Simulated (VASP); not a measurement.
# BaNi2P2 (I4/mmm) in VASP: further runs

The runs below take BaNi2P2 through single point, with LDA.

Program: VASP 6.6.1. These are calculated values, not measurements. Logs are shortened: lines on timing, memory, paths and dates and some standing lists are left out, and cuts for length are marked.

### 1 The crystal as given

The structure is tetragonal, space group I4/mmm (No. 139). The conventional cell has a = 3.909 Å, b = 3.909 Å, c = 12.082 Å, α = 90.00°, β = 90.00°, γ = 90.00°. Ba (site symmetry 4/mmm) has 8 P at 3.38 Å and 8 Ni at 3.60 Å as nearest neighbours. Ni (site symmetry -4m2) is surrounded by 4 P at 2.23 Å. Around P (site symmetry 4mm) lie 4 Ni at 2.23 Å.

The cell is a database's computed one.

### 2 Single point, LDA, collinear spin, ferromagnetic start

Contents of INCAR:

```
SYSTEM = BaNi2P2
PREC = Accurate ; ENCUT = 520
EDIFF = 1E-7 ; ISMEAR = -1
SIGMA = 0.05 ; LREAL = .FALSE.
LASPH = .TRUE. ; NELM = 150
ALGO = Normal ; ISIF = 2
LWAVE = .FALSE. ; LCHARG = .FALSE.
ISPIN = 2 ; MAGMOM = 0 1 1 0 0
LORBIT = 11 ; LMAXMIX = 4
NBANDS = 32
```

Contents of KPOINTS:

```
Automatic mesh
0
G
  7 7 7
  0 0 0
```

Contents of POSCAR:

```
BaNi2P2
1.0
   -1.9547469421      1.9547469421      6.0411301560
    1.9547469421     -1.9547469421      6.0411301560
    1.9547469421      1.9547469421     -6.0411301560
Ba Ni P
1 2 2
Direct
    0.0000000000      0.0000000000      0.0000000000
    0.2500000000      0.7500000000      0.5000000000
    0.7500000000      0.2500000000      0.5000000000
    0.3392298700      0.3392298700      0.0000000000
    0.6607701300      0.6607701300      0.0000000000
```

Potentials or basis: VASP PAW LDA potentials, release 64 (Ba_sv, Ni, P).

Started as:

```
> cat potpaw_LDA.64/Ba_sv/POTCAR potpaw_LDA.64/Ni/POTCAR potpaw_LDA.64/P/POTCAR > POTCAR
> mpirun -np 1 vasp_std > vasp.out
```

OUTCAR:

```text
SYSTEM = BaNi2P2
   PREC = Accurate
   ENCUT = 520
   EDIFF = 1E-7
   ISMEAR = -1
   LREAL = .FALSE.
   LASPH = .TRUE.
   NELM = 150
   ISIF = 2
   ISPIN = 2
   LORBIT = 11

 ion  position               nearest neighbor table
   1  0.000  0.000  0.000-   5 3.38   4 3.38   5 3.38   4 3.38   5 3.38   4 3.38   4 3.38   5 3.38
                             2 3.60   3 3.60   3 3.60   2 3.60   3 3.60   2 3.60   2 3.60   3 3.60
   2  0.250  0.750  0.500-   5 2.23   4 2.23   4 2.23   5 2.23   3 2.76   3 2.76   3 2.76   3 2.76
                             1 3.60   1 3.60   1 3.60   1 3.60
   3  0.750  0.250  0.500-   5 2.23   4 2.23   4 2.23   5 2.23   2 2.76   2 2.76   2 2.76   2 2.76
                             1 3.60   1 3.60   1 3.60   1 3.60
   4  0.339  0.339  0.000-   2 2.23   3 2.23   2 2.23   3 2.23   1 3.38   1 3.38   1 3.38   1 3.38

   5  0.661  0.661  0.000-   2 2.23   3 2.23   2 2.23   3 2.23   1 3.38   1 3.38   1 3.38   1 3.38

  LATTYP: Found a body centered tetragonal cell.
 ALAT       =     3.9094938842
 C/A-ratio  =     3.0904921890

  Lattice vectors:

 A1 = (  -1.9547469421,   1.9547469421,   6.0411301560)
 A2 = (   1.9547469421,  -1.9547469421,   6.0411301560)
 A3 = (   1.9547469421,   1.9547469421,  -6.0411301560)

Analysis of symmetry for initial positions (statically):
=====================================================================
 Subroutine PRICEL returns:
 Original cell was already a primitive cell.

 Routine SETGRP: Setting up the symmetry group for a
 body centered tetragonal supercell.

 Subroutine GETGRP returns: Found 16 space group operations
 (whereof 16 operations were pure point group operations)
 out of a pool of 16 trial point group operations.

The static configuration has the point symmetry D_4h.

Analysis of symmetry for dynamics (positions and initial velocities):
=====================================================================
 Subroutine PRICEL returns:
 Original cell was already a primitive cell.

 Routine SETGRP: Setting up the symmetry group for a
 body centered tetragonal supercell.

 Subroutine GETGRP returns: Found 16 space group operations
 (whereof 16 operations were pure point group operations)
 out of a pool of 16 trial point group operations.

The dynamic configuration has the point symmetry D_4h.

Analysis of structural, dynamic, and magnetic symmetry:
=====================================================================
 Subroutine PRICEL returns:
 Original cell was already a primitive cell.

 Routine SETGRP: Setting up the symmetry group for a
 body centered tetragonal supercell.

 Subroutine GETGRP returns: Found 16 space group operations
 (whereof 16 operations were pure point group operations)
 out of a pool of 16 trial point group operations.

The overall configuration has the point symmetry D_4h.

 Subroutine INISYM returns: Found 16 space group operations
 (whereof 16 operations are pure point group operations),
 and found     1 'primitive' translations

----------------------------------------------------------------------------------------

                                     Primitive cell

  volume of cell :      92.3335

  direct lattice vectors                    reciprocal lattice vectors
    -1.954746942  1.954746942  6.041130156     0.000000000  0.255787585  0.082765970
     1.954746942 -1.954746942  6.041130156     0.255787585  0.000000000  0.082765970
     1.954746942  1.954746942 -6.041130156     0.255787585  0.255787585  0.000000000

  length of vectors
     6.643592761  6.643592761  6.643592761     0.268844741  0.268844741  0.361738272

  position of ions in fractional coordinates (direct lattice)
     0.000000000  0.000000000  0.000000000
     0.250000000  0.750000000  0.500000000
     0.750000000  0.250000000  0.500000000
     0.339229870  0.339229870  0.000000000
     0.660770130  0.660770130  0.000000000

  ion indices of the primitive-cell ions
   primitive index   ion index
                 1           1
                 2           2
                 3           3
                 4           4
                 5           5

----------------------------------------------------------------------------------------

 KPOINTS: Automatic mesh

Automatic generation of k-mesh.
[... 47 lines left out ...]
 [... further k-points ...]
   k-points           NKPTS =     40   k-points in BZ     NKDIM =     40   number of bands    NBANDS=     32
   number of dos      NEDOS =    301   number of ions     NIONS =      5
   total plane-waves  NPLWV = 125000
   dimension x,y,z NGX =    50 NGY =   50 NGZ =   50
   dimension x,y,z NGXF=   100 NGYF=  100 NGZF=  100
   ions per type =               1   2   2
   NGX,Y,Z   is equivalent  to a cutoff of  12.51, 12.51, 12.51 a.u.
   NGXF,Y,Z  is equivalent  to a cutoff of  25.02, 25.02, 25.02 a.u.
 SYSTEM =  BaNi2P2
   PREC   = accura    normal or accurate (medium, high low for compatibility)
   ISTART =      0    job   : 0-new  1-cont  2-samecut
   ICHARG =      2    charge: 1-file 2-atom 10-const
   ISPIN  =      2    spin polarized calculation?
   LNONCOLLINEAR =      F non collinear calculations
   LSORBIT =      F    spin-orbit coupling
   LASPH  =      T    aspherical Exc in radial PAW
   ENCUT  =  520.0 eV  38.22 Ry    6.18 a.u.  12.35 12.35 12.35*2*pi/ulx,y,z
   NELM   =    150;   NELMIN=  2; NELMDL= -5     # of ELM steps
   EDIFF  = 0.1E-06   stopping-criterion for ELM
   LREAL  =      F    real-space projection
   EDIFFG = 0.1E-05   stopping-criterion for IOM
   NSW    =      0    number of steps for IOM
   IBRION =     -1    ionic relax: 0-MD 1-quasi-New 2-CG
   NFREE  =      0    steps in history (QN), initial steepest desc. (CG)
   ISIF   =      2    stress and relaxation
   ISYM   =      2    0-nonsym 1-usesym 2-fastsym
   POTIM  = 0.5000    time-step for ionic-motion
   TEBEG  =    0.0;   TEEND  =   0.0 temperature during run
   PSTRESS=    0.0 pullay stress
   NELECT =      40.0000    total number of electrons
   NUPDOWN=      -1.0000    fix difference up-down
   EMIN   =  10.00;   EMAX   =-10.00  energy-range for DOS
   EFERMI =   0.00;   METHOD = LEGACY
   ISMEAR =    -1;   SIGMA  =   0.05  broadening in eV -4-tet -1-fermi 0-gaus
   EFERMI_NEDOS =   21; number of points for ismear=-14 and -15
   IALGO  =     38    algorithm
   IMIX   =      4    mixing-type and parameters
     AMIX     =   0.40;   BMIX     =  1.00
     AMIX_MAG =   1.60;   BMIX_MAG =  1.00
  volume/ion in A,a.u.               =      18.47       124.62
  Fermi-wavevector in a.u.,A,eV,Ry     =   1.238725  2.340852 20.877335  1.534441
  Thomas-Fermi vector in A             =   2.373239
   LORBIT       =     11    0 simple, 1 ext, 2 COOP (PROOUT), +10 PAW based schemes
   GGA     = CA    functional components
   LHFCALC =     F    Hartree Fock is set to
   AEXX    =    0.0000 exact exchange contribution
   IVDW    =     0    specifies the selected vdW correction
   LEPSILON=     F    determine dielectric tensor
   LRPA    =     F    only Hartree local field effects (RPA)
 spin polarized calculation
  energy-cutoff  :      520.00
  volume of cell :       92.33
 maximum number of plane-waves:      2506
 NGX is ok and might be reduce to    50
   NGX = 25   NGY = 25   NGZ = 25

 number of electron      40.0000012 magnetization      -0.0099646

 number of electron      40.0000012 magnetization       0.0000895

 Free energy of the ion-electron system (eV)
  ---------------------------------------------------
  ext. energy  EPLUGINS =         0.00000000
  ---------------------------------------------------
  free energy    TOTEN  =       -31.73584606 eV

  energy without entropy =      -31.70708125  energy(sigma->0) =      -31.72146366

 E-fermi :   6.2439     XC(G=0): -10.8798

 val. band max:        6.1991158026   @ k =   0.2857   0.1429   0.0000
 cond. band min:       6.2508539553   @ k =   0.2857   0.1429   0.1429
 fundamental gap:      0.0517381527
 Fermi energy:         6.2439024725

 spin component 1

 k-point     1 :       0.0000    0.0000    0.0000
  band No.  band energies     occupation
      1     -21.5601      1.00000
      2      -7.1113      1.00000
      3      -6.5040      1.00000
      4      -6.5040      1.00000
      5      -6.1730      1.00000
      6      -3.7090      1.00000
[... 829 lines left out ...]
     31      13.9183      0.00000
     32      14.6971      0.00000

 [... further k-points ...]

 spin component 2

 k-point     1 :       0.0000    0.0000    0.0000
  band No.  band energies     occupation
      1     -21.5601      1.00000
      2      -7.1113      1.00000
      3      -6.5040      1.00000
      4      -6.5040      1.00000
      5      -6.1730      1.00000
      6      -3.7090      1.00000
[... 829 lines left out ...]
     31      13.9183      0.00000
     32      14.6971      0.00000

 [... further k-points ...]

------------------------ aborting loop because EDIFF is reached ----------------------------------------

  FORCE on cell =-STRESS in cart. coord.  units (eV):
  Direction    XX          YY          ZZ          XY          YZ          ZX
  --------------------------------------------------------------------------------------
  -------------------------------------------------------------------------------------
  Total       -3.0257438     -3.0257438     -2.9474530      0.0000000     -0.0000000      0.0000000
  in kB      -52.5029208    -52.5029208    -51.1444132      0.0000000     -0.0000000      0.0000000
  external PRESSURE =     -52.0500849 kB  Pullay stress =       0.0000000 kB

 VOLUME and BASIS-vectors are now :
 -----------------------------------------------------------------------------
  energy-cutoff  :      520.00
  volume of cell :       92.33
      direct lattice vectors                 reciprocal lattice vectors
    -1.954746942  1.954746942  6.041130156     0.000000000  0.255787585  0.082765970
     1.954746942 -1.954746942  6.041130156     0.255787585  0.000000000  0.082765970
     1.954746942  1.954746942 -6.041130156     0.255787585  0.255787585  0.000000000

 POSITION                                       TOTAL-FORCE (eV/Angst)
 -----------------------------------------------------------------------------------
      0.00000      0.00000      0.00000         0.000000      0.000000     -0.000000
      1.95475     -0.00000      3.02057         0.000000      0.000000     -0.000000
     -0.00000      1.95475      3.02057         0.000000      0.000000     -0.000000
      0.00000      0.00000      4.09866        -0.000000     -0.000000     -0.173359
      0.00000      0.00000      7.98360         0.000000      0.000000      0.173359
 -----------------------------------------------------------------------------------
    total drift:                               -0.000000      0.000000      0.000000

  FREE ENERGIE OF THE ION-ELECTRON SYSTEM (eV)
  ---------------------------------------------------
  free  energy   TOTEN  =       -31.7358460585 eV

  energy  without entropy=      -31.7070812531  energy(sigma->0) =      -31.72146366

 total charge

# of ion       s       p       d       tot
------------------------------------------
    1        2.007   5.581   0.370   7.958
    2        0.491   0.569   8.458   9.519
    3        0.491   0.569   8.458   9.519
    4        1.035   1.449   0.000   2.484
    5        1.035   1.449   0.000   2.484
--------------------------------------------------
tot          5.060   9.617  17.287  31.964

 magnetization (x)

# of ion       s       p       d       tot
------------------------------------------
    1       -0.000   0.000   0.000   0.000
    2        0.000   0.000   0.000   0.000
    3        0.000   0.000   0.000   0.000
    4       -0.000  -0.000   0.000  -0.000
    5       -0.000  -0.000   0.000  -0.000
--------------------------------------------------
tot          0.000  -0.000   0.000   0.000
```

It took 9.2 min on 1 thread of Intel Xeon Platinum 8259CL at 2.50GHz (Skylake/Cascade Lake), shared host; peak memory 0.42 GiB.

Results:

```
Free energy                                           : -31.7358 eV
Pressure                                              : -5.2 GPa
Largest force                                         : 0.173 eV/Å
Band gap on the k mesh                                : none (metal or under the smearing width)
Net moment                                            : 0.00 μB per cell
Valence electrons inside the program's atomic spheres : Ba 7.96; Ni 9.52; P 2.48
```

Forces in eV/Å, atoms in the order of the input:
```
Ba   0.000  0.000  0.000
Ni   0.000  0.000  0.000
Ni   0.000  0.000  0.000
P    0.000  0.000 -0.173
P    0.000  0.000  0.173
```

Levels at points of the mesh, in eV from the Fermi level:
Spin up:
```
           k point  band 17  band 18  band 19  band 20  band 21  band 22  band 23  band 24
(0.00, 0.00, 0.00)    -1.37    -1.37    -1.11     0.33     1.87     1.87     2.52     3.06
```
Spin down:
```csv
k point,band 16,band 17,band 18,band 19,band 20,band 21,band 22,band 23,band 24,band 25
"(0.00, 0.00, 0.00)",-1.69,-1.37,-1.37,-1.11,0.33,1.87,1.87,2.52,3.06,3.47
```

The run has no spin-orbit coupling, so splittings on Ba are missing.

### 3 Single point, LDA, collinear spin, antiferromagnetic start

INCAR: that of step 2 with these lines changed.

```diff
@@ -7,3 +7,3 @@
 LWAVE = .FALSE. ; LCHARG = .FALSE.
-ISPIN = 2 ; MAGMOM = 0 1 1 0 0
+ISPIN = 2 ; MAGMOM = 0 1 -1 0 0
 LORBIT = 11 ; LMAXMIX = 4
```

KPOINTS is that of step 2.

POSCAR is that of step 2.

Potentials or basis: VASP PAW LDA potentials, release 64 (Ba_sv, Ni, P).

Started as:

```
> cat potpaw_LDA.64/Ba_sv/POTCAR potpaw_LDA.64/Ni/POTCAR potpaw_LDA.64/P/POTCAR > POTCAR
> mpirun -np 1 vasp_std > vasp.out
```

OUTCAR:

```text
SYSTEM = BaNi2P2
   PREC = Accurate
   ENCUT = 520
   EDIFF = 1E-7
   ISMEAR = -1
   LREAL = .FALSE.
   LASPH = .TRUE.
   NELM = 150
   ISIF = 2
   ISPIN = 2
   LORBIT = 11

 ion  position               nearest neighbor table
   1  0.000  0.000  0.000-   5 3.38   4 3.38   5 3.38   4 3.38   5 3.38   4 3.38   4 3.38   5 3.38
                             2 3.60   3 3.60   3 3.60   2 3.60   3 3.60   2 3.60   2 3.60   3 3.60
   2  0.250  0.750  0.500-   5 2.23   4 2.23   4 2.23   5 2.23   3 2.76   3 2.76   3 2.76   3 2.76
                             1 3.60   1 3.60   1 3.60   1 3.60
   3  0.750  0.250  0.500-   5 2.23   4 2.23   4 2.23   5 2.23   2 2.76   2 2.76   2 2.76   2 2.76
                             1 3.60   1 3.60   1 3.60   1 3.60
   4  0.339  0.339  0.000-   2 2.23   3 2.23   2 2.23   3 2.23   1 3.38   1 3.38   1 3.38   1 3.38

   5  0.661  0.661  0.000-   2 2.23   3 2.23   2 2.23   3 2.23   1 3.38   1 3.38   1 3.38   1 3.38

  LATTYP: Found a body centered tetragonal cell.
[... 1922 lines left out ...]
      0.00000      0.00000      0.00000        -0.000000     -0.000000     -0.000000
      1.95475     -0.00000      3.02057        -0.000000     -0.000000      0.000000
     -0.00000      1.95475      3.02057        -0.000000     -0.000000      0.000000
      0.00000      0.00000      4.09866         0.000000      0.000000     -0.173301
      0.00000      0.00000      7.98360        -0.000000     -0.000000      0.173301
 -----------------------------------------------------------------------------------
    total drift:                               -0.000000      0.000000      0.000000

  FREE ENERGIE OF THE ION-ELECTRON SYSTEM (eV)
  ---------------------------------------------------
  free  energy   TOTEN  =       -31.7358460527 eV

  energy  without entropy=      -31.7070811191  energy(sigma->0) =      -31.72146359

 total charge

# of ion       s       p       d       tot
------------------------------------------
    1        2.007   5.581   0.370   7.958
    2        0.491   0.569   8.458   9.519
    3        0.491   0.569   8.458   9.519
    4        1.035   1.449   0.000   2.484
    5        1.035   1.449   0.000   2.484
--------------------------------------------------
tot          5.060   9.617  17.287  31.964

 magnetization (x)

# of ion       s       p       d       tot
------------------------------------------
    1        0.000   0.000   0.000   0.000
    2        0.000   0.000   0.000   0.000
    3       -0.000  -0.000  -0.000  -0.000
    4        0.000   0.000   0.000   0.000
    5        0.000   0.000   0.000   0.000
--------------------------------------------------
tot          0.000   0.000   0.000   0.000
```

stdout:

```text
POSCAR found type information on POSCAR BaNiP
 POSCAR found :  3 types and       5 ions
 scaLAPACK will be used
 LDA part: xc-table for (Slater(with rela. corr.)+CA(PZ))
 , standard interpolation
 POSCAR, INCAR and KPOINTS ok, starting setup
 FFT: planning ... GRIDC
 FFT: planning ... GRID_SOFT
 FFT: planning ... GRID
 WAVECAR not read
 entering main loop
```

It took 8.6 min on 1 thread of Intel Xeon Platinum 8259CL at 2.50GHz (Skylake/Cascade Lake), shared host; peak memory 0.41 GiB.

What came out:

```yaml
Free_energy: -31.7358 eV
Pressure: -5.2 GPa
Largest_force: 0.173 eV/Å
Band_gap_on_the_k_mesh: none (metal or under the smearing width)
Net_moment: 0.00 μB per cell
Valence_electrons_inside_the_program's_atomic_spheres: Ba 7.96; Ni 9.52; P 2.48
```

Forces on the atoms (eV/Å):
```
Ba   0.000  0.000  0.000
Ni   0.000  0.000  0.000
Ni   0.000  0.000  0.000
P    0.000  0.000 -0.173
P    0.000  0.000  0.173
```

Stress tensor (GPa, compression positive):
```
-5.25  0.00  0.00
 0.00 -5.25  0.00
 0.00  0.00 -5.12
```

Spin-orbit coupling is left out, which matters for the levels of Ba.

### 4 Single point, LDA, collinear spin, ferrimagnetic start

INCAR: that of step 3 with these lines changed.

```diff
@@ -7,3 +7,3 @@
 LWAVE = .FALSE. ; LCHARG = .FALSE.
-ISPIN = 2 ; MAGMOM = 0 1 -1 0 0
+ISPIN = 2 ; MAGMOM = 0 1 -0.5 0 0
 LORBIT = 11 ; LMAXMIX = 4
```

KPOINTS is that of step 3.

POSCAR is that of step 3.

Started as:

```
> cat potpaw_LDA.64/Ba_sv/POTCAR potpaw_LDA.64/Ni/POTCAR potpaw_LDA.64/P/POTCAR > POTCAR
> mpirun -np 1 vasp_std > vasp.out
```

It took 9.8 min on 1 thread of Intel Xeon Platinum 8259CL at 2.50GHz (Skylake/Cascade Lake), shared host; peak memory 0.41 GiB.

Results (log left out):

```yaml
Free_energy: -31.7358 eV
Pressure: -5.2 GPa
Largest_force: 0.173 eV/Å
Band_gap_on_the_k_mesh: none (metal or under the smearing width)
Net_moment: 0.00 μB per cell
Valence_electrons_inside_the_program's_atomic_spheres: Ba 7.96; Ni 9.52; P 2.48
```

Forces on the atoms (eV/Å):
```
Ba   0.000  0.000  0.000
Ni   0.000  0.000  0.000
Ni   0.000  0.000  0.000
P    0.000  0.000 -0.173
P    0.000  0.000  0.173
```

Stress tensor (GPa, compression positive):
```
-5.25  0.00  0.00
 0.00 -5.25  0.00
 0.00  0.00 -5.12
```

Levels at points of the mesh, in eV from the Fermi level:
Spin up:
```csv
k point,band 16,band 17,band 18,band 19,band 20,band 21,band 22,band 23,band 24,band 25
"(0.00, 0.00, 0.00)",-1.69,-1.37,-1.37,-1.11,0.33,1.87,1.87,2.52,3.06,3.47
```
Spin down:
| k point | band 16 | band 17 | band 18 | band 19 | band 20 | band 21 | band 22 | band 23 | band 24 | band 25 |
| --- | --- | --- | --- | --- | --- | --- | --- | --- | --- | --- |
| (0.00, 0.00, 0.00) | -1.69 | -1.37 | -1.37 | -1.11 | 0.33 | 1.87 | 1.87 | 2.52 | 3.06 | 3.47 |

### 5 The runs side by side

```tsv
spin	gap on the mesh (eV)	pressure (GPa)	moment (μB)	largest force (eV/Å)
collinear, ferromagnetic start	none	-5.2	0.00	0.17
collinear, antiferromagnetic start	none	-5.2	0.00	0.17
collinear, ferrimagnetic start	none	-5.2	0.00	0.17
```

Alike in all rows: task single point; level LDA; potentials or basis VASP PAW LDA potentials, release 64 (Ba_sv, Ni, P); cell as given; k mesh 7 × 7 × 7; cutoff (eV) 520; smearing fermi-dirac 0.05 eV.

Every run on the cell as given and a fine mesh finds a metal.

Absolute energies hang on the potentials; compare differences alone.
